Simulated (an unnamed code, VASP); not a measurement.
# Cross-check of Ga2S3 between VASP and the unnamed code

Wanted: the spread between two codes on one cell, functional and k mesh. The cell is taken from a series of runs on this material, whose earlier steps may have relaxed, scaled, displaced or heated it; both programs get it as it stands.

Program: the unnamed code. Level of theory: plane waves, with VASP 6.6.1 beside it; LDA. Results are calculated unless marked as measured.

### Step 1. The structure

The structure is orthorhombic, space group Imm2 (No. 44). The conventional cell has a = 3.728 Å, b = 11.308 Å, c = 5.426 Å, α = 90.00°, β = 90.00°, γ = 90.00°. Nearest to Ga lie 4 S at 2.21 to 2.33 Å. Nearest to S lie 3 Ga at 2.32 to 2.33 Å. Nearest to S lie 2 Ga at 2.21 Å. Farther neighbours and most contacts between anions are not listed.

### Step 2. The unnamed code: G0W0 gap, LDA

The unnamed code runs on its PAW soft_1 files.

Quasiparticle shifts depend on high empty states and on the cores, so they are the hardest test of two PAW sets.

File input.yaml:

```yaml
crystal:
  lattice:
    - [-1.8638828264, 5.6541785692, 2.7131482469]
    - [1.8638828264, -5.6541785692, 2.7131482469]
    - [1.8638828264, 5.6541785692, -2.7131482469]
  atoms:
    - { symbol: Ga, position: [0.1666464377, 0.0065481459, 0.1600982918] }
    - { symbol: Ga, position: [0.8464498541, 0.0065481459, 0.8399017082] }
    - { symbol: S, position: [0.9197251147, 0.2490661692, 0.6706589455] }
    - { symbol: S, position: [0.5784072237, 0.2490661692, 0.3293410545] }
    - { symbol: S, position: [0.2387703798, 0.2387703798, 0.0] }
kpoints:
  mp_grid: { grid: [6, 6, 6] }
hamiltonian:
  xc: lda
  pseudopotentials: { kind: paw, paw: { folder: soft_1 }, xc_functional: pbe }
scf:
  occupations: { method: fixed }
gw:
  n_empty_bands: 411
  ecut_chi: 140
  qp_bands: [v2, c2]
  qp_kpoints: band_edges
  screening: { model: contour_deformation }
```

Started as:

```bash
$ dft run input.yaml --threads 3 --pin off --max-ram 92160MiB --backend cuda --events-out ev --progress --plain --runs-dir out --devices 1 --max-vram 13GiB
```

Numbers of over 12 decimals in the logs are rounded to 6 here.

Output:

```text
GPUs: using 1 of 1 available (devices: 1).
Engine: dft, x86_64-unknown-linux-gnu
Pseudopotentials: kind: paw
Pseudopotential: Ga, paw, valence charge 13, recommended cutoff 420 eV (normal), soft_1/Ga.paw
Pseudopotential: S, paw, valence charge 6, recommended cutoff 420 eV (normal), soft_1/S.paw
Functional definition: SPW92
  exchange = slater_x
  correlation = pw_c
device memory: the entry about to start is reckoned to put 2.5 GiB on a device that reports 53.9 GiB free (of which the cap on the GPU budget leaves the run 13.0 GiB)
GPU FFT provider: cuFFT
GPU libraries: cuBLAS 13.8.2, cuFFT 12.4.0, cuSOLVER 12.3.4
Crystal: 5 atoms, lattice volume = 114.373 Å³
Basis set: ecut = 420 eV, 2193 PW (Γ)
Bands: 27, of which v1, the nominal top of the filled ones, is band 22 counted from 1 (21 counted from 0)
Symmetry: 4 space group operations
Space group: Imm2 (ITA 44), of the structure as read, at distance tolerance 4.9e-5 Å
k-points: 46 of 216 (time reversal used)
Non-local potential: Ga, projectors of the file, l = 0: 2, l = 1: 2, l = 2: 3, l = 3: 1
Non-local potential: S, projectors of the file, l = 0: 2, l = 1: 2, l = 2: 1
PAW form: soft (Blöchl's): semilocal exchange-correlation on the pseudo side does not see the compensation charge
PAW frozen core: Ga, regenerated for the run's functional, and the local potential with it (the file was generated under x = pbe(κ = 0.804, μ = 0.219515), c = pbe(β = 0.066725))
PAW frozen core: S, regenerated for the run's functional, and the local potential with it (the file was generated under x = pbe(κ = 0.804, μ = 0.219515), c = pbe(β = 0.066725))
PAW one-centre angular grid: Ga, 590 points (default); XC on 64 Gauss nodes
PAW one-centre angular grid: S, 110 points (default); XC on 64 Gauss nodes
Initial density: superposition of atomic densities (chi_scale 0.1, normalization cell, long waves kept (reshape's long-wave potential 0.05 eV rms))
Initial wavefunctions: pseudopotential atomic-orbital guess
GPU buffer pool allocated for 91125 grid points (all kernels)
GPU transforms: local potential and band sums: pruned to the plane-wave sphere, on 45×45×45
Functional: x = slater, c = lda
SCF iter   1: F=—  HF=-10026.324859 eV  |F-HF|=—  |Δ(HF+E_count)|=         —  Δρ=4.71e-2  dr2=1.61e0  ethr=3.10e-3  ⟨swp⟩=5.0  Hψ=5013  notcnv=0  defer=130
preconditioner: auto → Resta (q_TF=auto, 2.327 Å⁻¹)  ε∞=3.6  [insulator: Δε(μ)=1.661 eV  Ē_g=14.211 eV  n_scr=22 (ndim 8)  ℏωp=23.0 eV  f_vac=0.005  ε∞_Penn≈3.6]
SCF iter   2: F=—  HF=-10025.915649 eV  |F-HF|=—  |Δ(HF+E_count)|=   4.09e-1  Δρ=2.18e-2  dr2=3.86e-1  ethr=3.10e-3  ⟨swp⟩=2.5  Hψ=2209  notcnv=0  defer=136
SCF iter   3: F=—  HF=-10025.782525 eV  |F-HF|=—  |Δ(HF+E_count)|=   1.33e-1  Δρ=5.89e-3  dr2=3.18e-2  ethr=8.78e-4  ⟨swp⟩=2.2  Hψ=2295  notcnv=0  defer=138
SCF iter   4: F=—  HF=-10025.758972 eV  |F-HF|=—  |Δ(HF+E_count)|=   2.36e-2  Δρ=1.90e-3  dr2=4.40e-3  ethr=7.22e-5  ⟨swp⟩=2.7  Hψ=2347  notcnv=0  defer=138
SCF iter   5: F=—  HF=-10025.759532 eV  |F-HF|=—  |Δ(HF+E_count)|=   5.61e-4  Δρ=7.14e-4  dr2=7.18e-4  ethr=1.00e-5  ⟨swp⟩=2.2  Hψ=2309  notcnv=0  defer=138
SCF iter   6: F=—  HF=-10025.759593 eV  |F-HF|=—  |Δ(HF+E_count)|=   6.08e-5  Δρ=1.79e-4  dr2=5.16e-5  ethr=1.63e-6  ⟨swp⟩=3.0  Hψ=2257  notcnv=0  defer=138
SCF iter   7: F=—  HF=-10025.759602 eV  |F-HF|=—  |Δ(HF+E_count)|=   9.43e-6  Δρ=7.32e-5  dr2=7.25e-6  ethr=1.17e-7  ⟨swp⟩=3.0  Hψ=2390  notcnv=0  defer=127
SCF iter   8: F=—  HF=-10025.759601 eV  |F-HF|=—  |Δ(HF+E_count)|=   1.00e-6  Δρ=2.16e-5  dr2=6.66e-7  ethr=1.65e-8  ⟨swp⟩=2.5  Hψ=1955  notcnv=0  defer=127
SCF iter   9: F=-10025.759602 eV  HF=-10025.759602 eV  |F-HF|=3.97e-8  |Δ(HF+E_count)|=   3.11e-7  Δρ=7.08e-6  dr2=7.54e-8  ethr=2.27e-10  ⟨swp⟩=11.8  Hψ=5991  notcnv=0
SCF 1 converged in 9 iterations: F = -10025.759602 eV  dr2 = 7.54e-8
  greatest PAW one-centre occupation: 0.995 electrons in one spin orbital (limit 2), on the Ga atom at site 1 (counted from 0), in its partial waves of l = 2
device memory: the entry about to start is reckoned to put 2.7 GiB (of the 2.9 GiB reckoned in all, the device holds 0.2 GiB already) on a device that reports 49.6 GiB free (of which the cap on the GPU budget leaves the run 12.8 GiB)
NSCF: frozen V_eff on 46 k-points, pencils in batches of 32, up to order 108
the band table was solved once the SCF had ended and its energy, with any forces and stress, was formed, with the checks that follow a solve (5744 applications of the Hamiltonian). They found nothing against the state; the energy, forces and stress were not computed again (output.eigenvalues in the input reference)
device memory: the entry about to start is reckoned to put 6.6 GiB on a device that reports 54.2 GiB free (of which the cap on the GPU budget leaves the run 13.0 GiB)
NSCF: frozen V_eff on 46 k-points
G₀W₀ screening: q 1/46
[... further progress lines ...]
[...]
k-point 1: bands = [... 18 lower, 2.2192, 3.5281, 3.6525, 4.1892, 7.1330, 8.4203, 9.3051, 9.6508, ... 1 higher]
  k-point 2: bands = [... 18 lower, 2.4751, 2.7731, 3.0886, 3.5686, 7.6418, 8.0377, 8.4881, 9.0624, ... 1 higher]
  k-point 45: bands = [... 18 lower, 2.8177, 2.9491, 3.1349, 4.9355, 6.9030, 6.9674, 7.5028, 9.5348, ... 1 higher]
--- G₀W₀: contour deformation, 7 samples at zero and on the imaginary axis and 2 off it, 216 q-points, 411 empty bands' worth ---
  eigenvalues of the whole cell's RPA ε∞ on this k-mesh (on a slab, of 1 + 4πα/V) = 5.4912, 5.8767, 6.2142; static W/v taken at q = 0 is 0.168743
  gw.qp_kpoints: band_edges: 21 of 46 stored k-points solved, in 1 pass; an edge of the gap read off the rows below is read off those points alone
    valence top: of the k-points left out ik 43 came nearest to being solved in a further pass, in band 22 (counted from 1, as in the quasiparticle table): it holds the edge there only if its correction is more favourable than any solved in that band by at least 0.518 eV; those differ by 0.037 eV
    conduction bottom: of the k-points left out ik 4 came nearest to being solved in a further pass, in band 23 (counted from 1, as in the quasiparticle table): it holds the edge there only if its correction is more favourable than any solved in that band by at least 0.849 eV; those differ by 0.266 eV
    ik  band        ε_KS         Σx   Σc(E_QP)       V_xc       Z   E_QP_lin       E_QP  E_QP is
     0    21      3.9232   -18.9286     1.8435   -16.4148  0.7502     3.2455     3.2530  root
     0    22      4.7992   -18.5110     2.1670   -15.6059  0.7401     4.0504     4.0612  root
     0    23      6.1375   -10.3111    -3.7064   -14.6691  0.7842     6.7939     6.7891  root
     0    24      7.2140    -8.2626    -4.1793   -13.1138  0.7861     7.8926     7.8859  root
     3    21      2.9426   -17.9674     2.4274   -14.8011  0.7353     2.1913     2.2038  root
     3    22      3.2100   -17.5769     2.4950   -14.3398  0.7262     2.4502     2.4679  root
     3    23      7.3273    -6.7092    -3.8357   -11.0522  0.7983     7.8381     7.8347  root
     3    24      7.5066    -9.0979    -4.0731   -13.9054  0.7794     8.2492     8.2410  root
     9    21      3.7407   -18.8833     1.9312   -16.2735  0.7501     3.0544     3.0622  root
     9    22      4.7682   -18.4415     2.1995   -15.4992  0.7393     4.0141     4.0254  root
     9    23      6.6211   -10.9325    -3.7548   -15.3361  0.7768     7.2750     7.2698  root
     9    24      7.2205    -8.5243    -4.1798   -13.3872  0.7844     7.9106     7.9036  root
    10    21      3.4645   -18.5607     2.1609   -15.6819  0.7451     2.7369     2.7467  root
    10    22      3.8792   -18.2195     2.3230   -15.1493  0.7356     3.1186     3.1320  root
    10    23      7.1387    -9.7852    -4.0199   -14.5415  0.7795     7.8827     7.8751  root
    10    24      7.6330    -8.5556    -4.1153   -13.3628  0.7829     8.3322     8.3249  root
    11    21      3.2933   -18.1779     2.2815   -15.1658  0.7393     2.5509     2.5628  root
    11    22      3.4541   -17.9649     2.4155   -14.8033  0.7315     2.6928     2.7079  root
    11    23      7.3277    -9.9678    -4.0427   -14.7376  0.7767     8.0625     8.0548  root
    11    24      7.6451    -9.0533    -4.1263   -13.8780  0.7787     8.3511     8.3435  root
    13    21      3.5051   -18.5192     2.0699   -15.7522  0.7443     2.7986     2.8081  root
    13    22      4.3264   -18.1174     2.2942   -15.0730  0.7364     3.5634     3.5763  root
    13    23      7.5183   -10.7738    -4.2145   -15.7620  0.7687     8.3018     8.2919  root
    13    24      7.8695    -9.9502    -4.3339   -15.0575  0.7699     8.6535     8.6429  root
[...]
44    21      3.0840   -17.9444     2.3329   -14.8739  0.7388     2.3348     2.3465  root
    44    22      3.5881   -17.7455     2.5340   -14.4476  0.7260     2.8068     2.8241  root
    44    23      7.2705    -8.7591    -3.9963   -13.4771  0.7846     7.9996     7.9922  root
    44    24      7.6945    -8.9970    -4.1573   -13.8923  0.7807     8.4409     8.4324  root
    45    21      3.1349   -18.2291     2.1722   -15.3608  0.7431     2.4295     2.4388  root
    45    22      4.9355   -18.6877     2.2056   -15.7323  0.7399     4.1746     4.1857  root
    45    23      6.9030    -7.7189    -4.0073   -12.3384  0.7920     7.5204     7.5153  root
    45    24      6.9674   -10.6406    -4.1291   -15.5284  0.7739     7.7345     7.7260  root
```

Wall time 3.8 min (1 × NVIDIA H100 80GB HBM3 (shared by up to 6 runs) with 3 threads of AMD EPYC 7R13 (Zen 3), shared host); peak memory 3.4 GiB.

Reading the cycles: dr2 is the Hartree energy of the density residual (eV), the measure of convergence; HF is the Harris–Foulkes estimate of the energy, which meets the free energy F at convergence.

[end of part 1 of 2]

[Lines on the potential files, build, host, timing and source positions are cut from VASP's logs without a mark.]

[Logs are printed without paths, hosts, clocks, repeated set-up lines and the standing remarks that a program may print on its own settings, such as how far it seeks lower states.]

[Hosts, paths, dates, database ids (printed as entryN), source tags and the programs' standing remarks are cut or masked in the printed files.]

[VASP runs that did not converge can be left out without a line of their own.]
